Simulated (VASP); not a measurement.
## Band-edge properties of BN

Wanted: where the band edges of BN lie, how heavy the carriers are and how strain moves the gap. The start is a cell from a database of measured crystal structures.

Main program and level: VASP 6.6.1; PBEsol; plane waves and PAW (B, N), in the first sound run; inputs show where later runs differ.

The database entry behind the starting cell differs from later determinations by our own check (about 0.3 % short, minor phase), so it need not match the best structure at ambient conditions.

## 1. The starting structure

It takes space group P6_3/mmc (No. 194, hexagonal). Conventional cell: a = 2.498 Å, b = 2.498 Å, c = 6.636 Å, α = 90.00°, β = 90.00°, γ = 120.00°. Nearest to B lie 3 N at 1.44 Å. Nearest to N lie 3 B at 1.44 Å. Farther neighbours and most contacts between anions are not listed.

## 2. Relaxation of the atoms

The cell is kept as given; the atoms are relaxed first, so that no residual force shifts the band edges.

Input file INCAR:

```
SYSTEM = BN
PREC = Accurate
ENCUT = 520
EDIFF = 1E-06
NELM = 100
ISMEAR = 0
SIGMA = 0.02
LREAL = .FALSE.
ALGO = Normal
GGA = PS
NBANDS = 14
LORBIT = 11
LWAVE = .FALSE.
LCHARG = .FALSE.
KPAR = 4
IBRION = 2
NSW = 40
ISIF = 2
EDIFFG = -0.005
```

Input file POSCAR:

```
BN
1.0
    2.4982400000      0.0000000000      0.0000000000
   -1.2491200000      2.1635390000      0.0000000000
    0.0000000000      0.0000000000      6.6357000000
B N
2 2
Direct
    0.3333330000      0.6666670000      0.2500000000
    0.6666670000      0.3333330000      0.7500000000
    0.3333330000      0.6666670000      0.7500000000
    0.6666670000      0.3333330000      0.2500000000
```

Input file KPOINTS:

```
Automatic mesh
0
Gamma
12 12 4
0 0 0
```

The projector-augmented-wave data sets are B and N (PBE family, release 64).

Launch:

```bash
$ mpirun -np 4 vasp_std
```

What it wrote:

```text
[banner, memory and clock lines left out]
running    4 mpi-ranks, on    1 nodes
 distrk:  each k-point on    1 cores,    4 groups
 distr:  one band on    1 cores,    1 groups

 POSCAR found type information on POSCAR B N
 POSCAR found :  2 types and       4 ions
|                                                                             |
|               ----> ADVICE to this user running VASP <----                  |
|                                                                             |
|     You enforced a specific xc type in the INCAR file but a different       |
|     [... a line on the potential file left out ...]
|     I HOPE YOU KNOW WHAT YOU ARE DOING!                                     |
|                                                                             |

 LDA part: xc-table for (Slater+PW92), standard interpolation
 POSCAR, INCAR and KPOINTS ok, starting setup
 FFT: planning ... GRIDC
 FFT: planning ... GRID_SOFT
 FFT: planning ... GRID
 WAVECAR not read
 entering main loop
       N       E                     dE             d eps       ncg     rms          rms(c)
DAV:   1     0.563799188805E+02    0.56380E+02   -0.82097E+03  1596   0.106E+03
DAV:   2    -0.358179184685E+02   -0.92198E+02   -0.83018E+02  2152   0.241E+02
DAV:   3    -0.400051822645E+02   -0.41873E+01   -0.41633E+01  2070   0.536E+01
DAV:   4    -0.400393934648E+02   -0.34211E-01   -0.34193E-01  1878   0.526E+00
DAV:   5    -0.400397928416E+02   -0.39938E-03   -0.39931E-03  2094   0.546E-01    0.111E+01
DAV:   6    -0.369436691270E+02    0.30961E+01   -0.59264E+00  1980   0.192E+01    0.509E+00
DAV:   7    -0.366413890117E+02    0.30228E+00   -0.51511E-01  1998   0.573E+00    0.309E+00
DAV:   8    -0.365564100452E+02    0.84979E-01   -0.24141E-01  1866   0.347E+00    0.429E-01
DAV:   9    -0.365526626842E+02    0.37474E-02   -0.14009E-02  1812   0.974E-01    0.176E-01
DAV:  10    -0.365532423185E+02   -0.57963E-03   -0.91058E-04  1830   0.250E-01    0.290E-02
DAV:  11    -0.365533198162E+02   -0.77498E-04   -0.69650E-05  1980   0.710E-02    0.201E-02
DAV:  12    -0.365533248494E+02   -0.50332E-05   -0.18520E-05  1740   0.325E-02    0.224E-03
DAV:  13    -0.365533249103E+02   -0.60890E-07   -0.54530E-07  1602   0.607E-03
   1 F= -.36553325E+02 E0= -.36553325E+02  d E =-.365533E+02
 curvature:   0.00 expect dE= 0.000E+00 dE for cont linesearch  0.000E+00
 trial: gam= 0.00000 g(F)=  0.400E-40 g(S)=  0.000E+00 ort = 0.000E+00 (trialstep = 0.100E+01)
 search vector abs. value=  0.100E-09
 reached required accuracy - stopping structural energy minimisation
```

Run time: 8.4 s. Hardware: 4 MPI ranks of AMD EPYC 7R43, shared host; peak memory 0.46 GiB.

The logs omit lines about the potential files and the build; timing stands in the text.

Parts of OUTCAR (step 2):

```text
ion  position               nearest neighbor table
   1  0.333  0.667  0.250-   4 1.44   4 1.44   4 1.44
   2  0.667  0.333  0.750-   3 1.44   3 1.44   3 1.44
   3  0.333  0.667  0.750-   2 1.44   2 1.44   2 1.44
   4  0.667  0.333  0.250-   1 1.44   1 1.44   1 1.44

  LATTYP: Found a hexagonal cell.
 ALAT       =     2.4982400000
 C/A-ratio  =     2.6561499296

 Subroutine GETGRP returns: Found 24 space group operations
 (whereof 12 operations were pure point group operations)

The static configuration has the point symmetry D_3d.
 The point group associated with its full space group is D_6h.

 Found     57 irreducible k-points:

   k-points           NKPTS =     57   k-points in BZ     NKDIM =     57   number of bands    NBANDS=     14

   dimension x,y,z NGX =    20 NGY =   20 NGZ =   50
   dimension x,y,z NGXF=    40 NGYF=   40 NGZF=  100

   ENCUT  =  520.0 eV  38.22 Ry    6.18 a.u.   4.65  4.65 12.34*2*pi/ulx,y,z

   NELECT =      16.0000    total number of electrons

 k-points in reciprocal lattice and weights: Automatic mesh
   0.00000000  0.00000000  0.00000000       0.002
   0.08333333 -0.00000000  0.00000000       0.010
   0.16666667  0.00000000  0.00000000       0.010
   0.25000000  0.00000000  0.00000000       0.010
   0.33333333  0.00000000  0.00000000       0.010
   0.41666667 -0.00000000  0.00000000       0.010
   0.50000000  0.00000000  0.00000000       0.005
   0.08333333  0.08333333  0.00000000       0.010
   0.16666667  0.08333333  0.00000000       0.021
[...]
0.33333333  0.25000000  0.50000000       0.021
   0.33333333  0.33333333  0.50000000       0.003

 average (electrostatic) potential at core
       1 -28.9837       2 -28.9837       3 -64.8791       4 -64.8791

 E-fermi :   2.3751

 k-point     1 :       0.0000    0.0000    0.0000
  band No.  band energies     occupation
    ...
      4      -1.9318      2.00000
      5       0.9315      2.00000
      6       0.9316      2.00000
      7       0.9690      2.00000
      8       0.9691      2.00000
      9       7.2821      0.00000
     10      12.4304      0.00000
     11      13.7976      0.00000
     12      13.7977      0.00000
     13      13.9243      0.00000
    ...

 k-point     2 :       0.0833   -0.0000    0.0000
  band No.  band energies     occupation
    ...
      4      -1.7624      2.00000
      5       0.3699      2.00000
      6       0.4027      2.00000
      7       0.6667      2.00000
      8       0.7086      2.00000
      9       7.5298      0.00000
     10      12.3475      0.00000
     11      13.6333      0.00000
     12      13.8331      0.00000
     13      14.3981      0.00000
    ...

 k-point     3 :       0.1667    0.0000    0.0000
  band No.  band energies     occupation
    ...
      4      -1.2643      2.00000
      5      -1.0563      2.00000
      6      -1.0161      2.00000
      7       0.0240      2.00000
      8       0.0742      2.00000
      9       8.1819      0.00000
     10      11.9749      0.00000
     11      13.2270      0.00000
     12      13.3826      0.00000
     13      13.7306      0.00000
    ...

  Total        0.7642023      0.7642021      0.1815358      0.0000000      0.0000000      0.0000000
  in kB       34.1376247     34.1376151      8.1093709      0.0000000      0.0000000      0.0000000
  external PRESSURE =      25.4615369 kB  Pullay stress =       0.0000000 kB

  energy-cutoff  :      520.00
  volume of cell :       35.87
      direct lattice vectors                 reciprocal lattice vectors
     2.498240000  0.000000000  0.000000000     0.400281798  0.231102837  0.000000000
    -1.249120000  2.163539000  0.000000000     0.000000000  0.462205673  0.000000000
     0.000000000  0.000000000  6.635700000     0.000000000  0.000000000  0.150700002

 POSITION                                       TOTAL-FORCE (eV/Angst)
 -----------------------------------------------------------------------------------
     -0.00000      1.44236      1.65892         0.000000     -0.000000      0.000000
      1.24912      0.72118      4.97677        -0.000000      0.000000      0.000000
     -0.00000      1.44236      4.97677        -0.000000     -0.000000      0.000000
      1.24912      0.72118      1.65892         0.000000      0.000000      0.000000
 -----------------------------------------------------------------------------------
    total drift:                               -0.000225      0.000130      0.000003

  FREE ENERGIE OF THE ION-ELECTRON SYSTEM (eV)
  ---------------------------------------------------
  free  energy   TOTEN  =       -36.5533249103 eV

  energy  without entropy=      -36.5533249103  energy(sigma->0) =      -36.55332491

 reached required accuracy - stopping structural energy minimisation

 total charge
# of ion       s       p       d       tot
------------------------------------------
    1        0.746   1.436   0.000   2.181
    2        0.746   1.436   0.000   2.181
    3        1.222   2.794   0.000   4.015
    4        1.222   2.794   0.000   4.015
--------------------------------------------------
tot          3.935   8.458   0.000  12.393

[... 3 further parts left out ...]
```

CONTCAR:

```
BN
   1.00000000000000
     2.4982400000000000    0.0000000000000000    0.0000000000000000
    -1.2491200000000000    2.1635390000000001    0.0000000000000000
     0.0000000000000000    0.0000000000000000    6.6356999999999999
  B               N
     2     2
Direct
     0.3333330000000032    0.6666669999999968    0.2500000000000000
     0.6666669999999968    0.3333330000000032    0.7500000000000000
     0.3333330000000032    0.6666669999999968    0.7500000000000000
     0.6666669999999968    0.3333330000000032    0.2500000000000000
```

The gap is read on the k-mesh alone, so it is an upper bound where the band edges lie off the mesh. The PAW data sets were made with PBE, which is usual practice but a small mismatch for other functionals. The run keeps the 24 symmetry operations of its start, so it cannot find a distortion of lower symmetry.

The forces vanish from the start, and no atom moves.

Numbers from this step:

```
SCF cycles                     : 13
electrons                      : 16
bands                          : 14
irreducible k-points           : 57
symmetry operations            : 24
free energy (TOTEN)            : -36.55 eV
Fermi energy                   : 2.375 eV
pressure                       : 2.546 GPa
metallic                       : no
valence top at k               : 0.3333, 0.3333, 0.5
conduction bottom at k         : 0.5, 0, 0
least direct gap at k          : 0.3333, 0.3333, 0.5
gap on the k-mesh              : 4.165 eV
least direct gap on the k-mesh : 4.577 eV
```

## 3. Bands on a dense mesh

A dense even mesh and a path are solved together, since either alone can miss a band edge.

INCAR: that of step 2 with these lines changed.

```diff
@@ -10,3 +10,3 @@
 GGA = PS
-NBANDS = 14
+NBANDS = 22
 LORBIT = 11
@@ -15,5 +15,2 @@
 KPAR = 4
-IBRION = 2
-NSW = 40
 ISIF = 2
-EDIFFG = -0.005
```

POSCAR is that of step 2.

Input file KPOINTS:

```
Automatic mesh
0
Gamma
18 18 6
0 0 0
```

Input file KPOINTS_OPT:

```
Line mode
24
Line-mode
Reciprocal
  0.00000000   0.00000000   0.00000000 GAMMA
  0.50000000   0.00000000   0.00000000 M

  0.50000000   0.00000000   0.00000000 M
  0.33333333   0.33333333   0.00000000 K

  0.33333333   0.33333333   0.00000000 K
  0.00000000   0.00000000   0.00000000 GAMMA

  0.00000000   0.00000000   0.00000000 GAMMA
  0.00000000   0.00000000   0.50000000 A

  0.00000000   0.00000000   0.50000000 A
  0.50000000   0.00000000   0.50000000 L

  0.50000000   0.00000000   0.50000000 L
  0.33333333   0.33333333   0.50000000 H

  0.33333333   0.33333333   0.50000000 H
  0.00000000   0.00000000   0.50000000 A

  0.50000000   0.00000000   0.50000000 L
  0.50000000   0.00000000   0.00000000 M

  0.33333333   0.33333333   0.00000000 K
  0.33333333   0.33333333   0.50000000 H
```

Launch:

```bash
$ mpirun -np 4 vasp_std
```

What it wrote:

```text
[banner, memory and clock lines left out]
running    4 mpi-ranks, on    1 nodes
 distrk:  each k-point on    1 cores,    4 groups
 distr:  one band on    1 cores,    1 groups

 POSCAR found type information on POSCAR B N
 POSCAR found :  2 types and       4 ions
 [... a notice as in an earlier step ...]

 LDA part: xc-table for (Slater+PW92), standard interpolation
 POSCAR, INCAR and KPOINTS ok, starting setup
 FFT: planning ... GRIDC
 FFT: planning ... GRID_SOFT
 FFT: planning ... GRID
 WAVECAR not read
 entering main loop
       N       E                     dE             d eps       ncg     rms          rms(c)
DAV:   1     0.427002374608E+02    0.42700E+02   -0.74043E+03  6528   0.670E+02
DAV:   2    -0.373845697678E+02   -0.80085E+02   -0.74622E+02  8258   0.186E+02
DAV:   3    -0.400283239311E+02   -0.26438E+01   -0.26255E+01  8280   0.297E+01
DAV:   4    -0.400397558139E+02   -0.11432E-01   -0.11431E-01  7106   0.218E+00
DAV:   5    -0.400398130028E+02   -0.57189E-04   -0.57189E-04  8172   0.135E-01    0.111E+01
DAV:   6    -0.369422309854E+02    0.30976E+01   -0.23663E+00  7552   0.122E+01    0.507E+00
DAV:   7    -0.366385522362E+02    0.30368E+00   -0.47103E-01  7750   0.428E+00    0.314E+00
DAV:   8    -0.365549936504E+02    0.83559E-01   -0.14425E-01  7832   0.219E+00    0.398E-01
DAV:   9    -0.365526830789E+02    0.23106E-02   -0.61452E-03  7296   0.596E-01    0.194E-01
DAV:  10    -0.365532996372E+02   -0.61656E-03   -0.93486E-04  7196   0.182E-01    0.315E-02
DAV:  11    -0.365533180189E+02   -0.18382E-04   -0.31168E-05  7834   0.390E-02    0.167E-02
DAV:  12    -0.365533393844E+02   -0.21365E-04   -0.23094E-05  7100   0.239E-02    0.266E-03
DAV:  13    -0.365533396777E+02   -0.29329E-06   -0.25875E-07  7064   0.326E-03
   1 F= -.36553340E+02 E0= -.36553340E+02  d E =-.534754E-54
 Start KPOINTS_OPT (optional k-point list driver)
k-point batch [1-148\216]
       N       E                     dE             ncg
DAV:   1     0.344626357700E+03   -0.73673E+05     6512
DAV:   2    -0.108080848567E+05   -0.11153E+05     8438
DAV:   3    -0.111681733613E+05   -0.36009E+03     8224
DAV:   4    -0.111693462088E+05   -0.11728E+01     7228
DAV:   5    -0.111693502538E+05   -0.40450E-02     8042
DAV:   6    -0.111693502767E+05   -0.22956E-04     7464
DAV:   7    -0.111693502769E+05   -0.14890E-06     6588
k-point batch [149-216\216]
       N       E                     dE             ncg
DAV:   1     0.330112217838E+05   -0.47899E+05     2992
DAV:   2     0.281279642805E+05   -0.48833E+04     3778
DAV:   3     0.279676630781E+05   -0.16030E+03     3820
DAV:   4     0.279670924747E+05   -0.57060E+00     3266
DAV:   5     0.279670904921E+05   -0.19826E-02     3622
DAV:   6     0.279670904814E+05   -0.10633E-04     3484
DAV:   7     0.279670904813E+05   -0.84008E-07     3068
```

Run time: 48 s. Hardware: 4 MPI ranks; peak memory 0.94 GiB.

OUTCAR, selected parts (step 3):

```text
 Found    148 irreducible k-points:

   k-points           NKPTS =    148   k-points in BZ     NKDIM =    148   number of bands    NBANDS=     22

   NELECT =      16.0000    total number of electrons

 E-fermi :   2.4755

 k-point     1 :       0.0000    0.0000    0.0000
  band No.  band energies     occupation
    ...
      4      -1.9318      2.00000
      5       0.9315      2.00000
      6       0.9316      2.00000
      7       0.9691      2.00000
      8       0.9692      2.00000
      9       7.2822      0.00000
     10      12.4304      0.00000
     11      13.7977      0.00000
     12      13.7978      0.00000
     13      13.9245      0.00000
    ...

 k-point     2 :       0.0556   -0.0000    0.0000
  band No.  band energies     occupation
    ...
      4      -1.8563      2.00000
      5       0.6754      2.00000
      6       0.7099      2.00000
      7       0.8100      2.00000
      8       0.8497      2.00000
      9       7.3951      0.00000
     10      12.3963      0.00000
     11      13.7303      0.00000
     12      13.8663      0.00000
     13      14.0689      0.00000
    ...

  Total        0.7652534      0.7652531      0.1814357      0.0000000     -0.0000000      0.0000000
  in kB       34.1845759     34.1845663      8.1049005      0.0000000     -0.0000000      0.0000000
  external PRESSURE =      25.4913475 kB  Pullay stress =       0.0000000 kB

 POSITION                                       TOTAL-FORCE (eV/Angst)
 -----------------------------------------------------------------------------------
     -0.00000      1.44236      1.65892         0.000000      0.000000      0.000000
      1.24912      0.72118      4.97677        -0.000000     -0.000000      0.000000
     -0.00000      1.44236      4.97677        -0.000000      0.000000      0.000000
      1.24912      0.72118      1.65892         0.000000     -0.000000      0.000000
 -----------------------------------------------------------------------------------
    total drift:                               -0.000225      0.000130      0.000003

  FREE ENERGIE OF THE ION-ELECTRON SYSTEM (eV)
  ---------------------------------------------------
  free  energy   TOTEN  =       -36.5533396777 eV

  energy  without entropy=      -36.5533396777  energy(sigma->0) =      -36.55333968

[... 8 parts as in an earlier step ...]

[... 6 further parts left out ...]
```

This step gave:

```yaml
bands: 22
irreducible_k_points: 148
fermi_energy: 2.475 eV
pressure: 2.549 GPa
least_gap_on_mesh_and_path: 4.117 eV
least_direct_gap_on_mesh_and_path: 4.577 eV
valence_top_at_k: 0.3043, 0.3043, 0
```

The electronic bands at the labelled points (eV, zero at the valence-band top; v1 is the highest filled band, c1 the lowest empty one):

```tsv
point	v4	v3	v2	v1	c1	c2	c3	c4
Γ	-1.34	-1.34	-1.30	-1.30	5.01	10.16	11.53	11.53
0.48 of the way	-4.84	-2.89	-2.86	-2.84	6.72	8.89	9.50	10.59
M	-4.18	-4.12	-1.52	-0.49	4.12	5.55	9.47	9.92
0.48 of the way	-5.45	-5.37	-1.12	-0.24	4.36	5.39	11.04	11.82
K	-7.17	-7.17	-0.13	-0.13	4.75	4.75	10.49	13.11
0.48 of the way	-4.14	-4.09	-4.02	-2.14	7.74	8.09	8.13	12.25
Γ	-1.34	-1.34	-1.30	-1.30	5.01	10.16	11.53	11.53
0.48 of the way	-1.33	-1.33	-1.30	-1.30	5.67	9.33	11.55	11.55
A	-1.32	-1.32	-1.32	-1.32	7.43	7.43	11.59	11.59
0.48 of the way	-3.94	-3.94	-2.87	-2.87	8.11	8.11	10.37	10.37
L	-4.15	-4.15	-0.99	-0.99	4.60	4.60	9.88	9.88
0.48 of the way	-5.42	-5.42	-0.64	-0.64	4.66	4.66	11.73	11.73
H	-7.18	-7.18	-0.05	-0.05	4.53	4.53	11.72	11.72
0.52 of the way	-3.78	-3.78	-3.47	-3.47	8.00	8.00	10.72	10.72
A	-1.32	-1.32	-1.32	-1.32	7.43	7.43	11.59	11.59
jump to L	-4.15	-4.15	-0.99	-0.99	4.60	4.60	9.88	9.88
0.48 of the way	-4.17	-4.13	-1.35	-0.64	4.22	5.19	9.66	9.93
M	-4.18	-4.12	-1.52	-0.49	4.12	5.55	9.47	9.92
jump to K	-7.17	-7.17	-0.13	-0.13	4.75	4.75	10.49	13.11
0.52 of the way	-7.18	-7.18	-0.09	-0.09	4.63	4.63	10.84	12.94
H	-7.18	-7.18	-0.05	-0.05	4.53	4.53	11.72	11.72
```

Of the projections kept (B, N), the largest for each band there; the rest of the weight can lie on other orbitals:

```tsv
point	v4	v3	v2	v1	c1	c2	c3	c4
Γ	N 0.70	N 0.70	N 0.70	N 0.70	N 1.00	N 0.97	B 0.82	B 0.82
M	N 0.59	N 0.59	N 0.82	N 0.93	B 0.99	B 0.72	B 0.53	B 0.72
K	B 0.53	B 0.53	N 0.99	N 0.99	B 0.94	B 0.94	-	N 0.80
Γ	N 0.70	N 0.70	N 0.70	N 0.70	N 1.00	N 0.97	B 0.82	B 0.82
A	N 0.70	N 0.70	N 0.70	N 0.70	N 0.96	N 0.96	B 0.82	B 0.82
L	N 0.59	N 0.59	N 0.87	N 0.87	B 0.85	B 0.85	B 0.66	B 0.66
```

The electronic bands as a text plot (rows in eV, shown from -8.0 to 9.9 only):

```
    9.5 |  ++   +++         ++            +                +++
    8.8 |    + +          + +     +
    8.0 |     +            +         ++++             ++++
    7.3 |    +++          + +      ++                +    +
    6.5 |   +                            +
    5.8 |  +   +++++    ++   ++   +       +         +        +
    5.0 |++         +++++      +++         +      ++        + +
    4.3 |       ++++++                      ++++++         +++ ++
    3.5 |
    2.8 |
    2.1 |
    1.3 |
    0.6 |
   -0.2 |        ********                      ****          ****
   -0.9 |       *   **  **                 ****    *       **
   -1.7 |**   ******     **   ********    *         *    ** **
   -2.4 |  ***             ****      *** *              **
   -3.2 |  *****          * **        * *            ****
   -3.9 |**** ****         *  ***      * ****         **   ***
   -4.6 |    *    **      * *    **   **     *       * **
   -5.4 |  ***      *      * *     ***        *     * *  **
   -6.1 |**         *   ** *  *****     *      *   * *
   -6.9 |     *      ***  *              *      ***           ***
   -7.6 |      *      * **                *        **         ***
         Γ       M    K         Γ  A        L    H        A|LM|KH
```

At this level the gap is 4.12 eV. At 2.5 GPa the cell is away from the equilibrium volume of this level: left free, it would expand.

(Continued in part 2 of 8.)

[Lines on the potential files, build, host, timing and source positions are cut from VASP's logs without a mark.]

[Logs are printed without paths, hosts, clocks, repeated set-up lines and the standing remarks that a program may print on its own settings, such as how far it seeks lower states.]

[Hosts, paths, dates, database ids (printed as entryN), source tags and the programs' standing remarks are cut or masked in the printed files.]

[In band tables of VASP the shares of atoms and orbitals are scaled to a sum of 1 inside the atoms' spheres.]
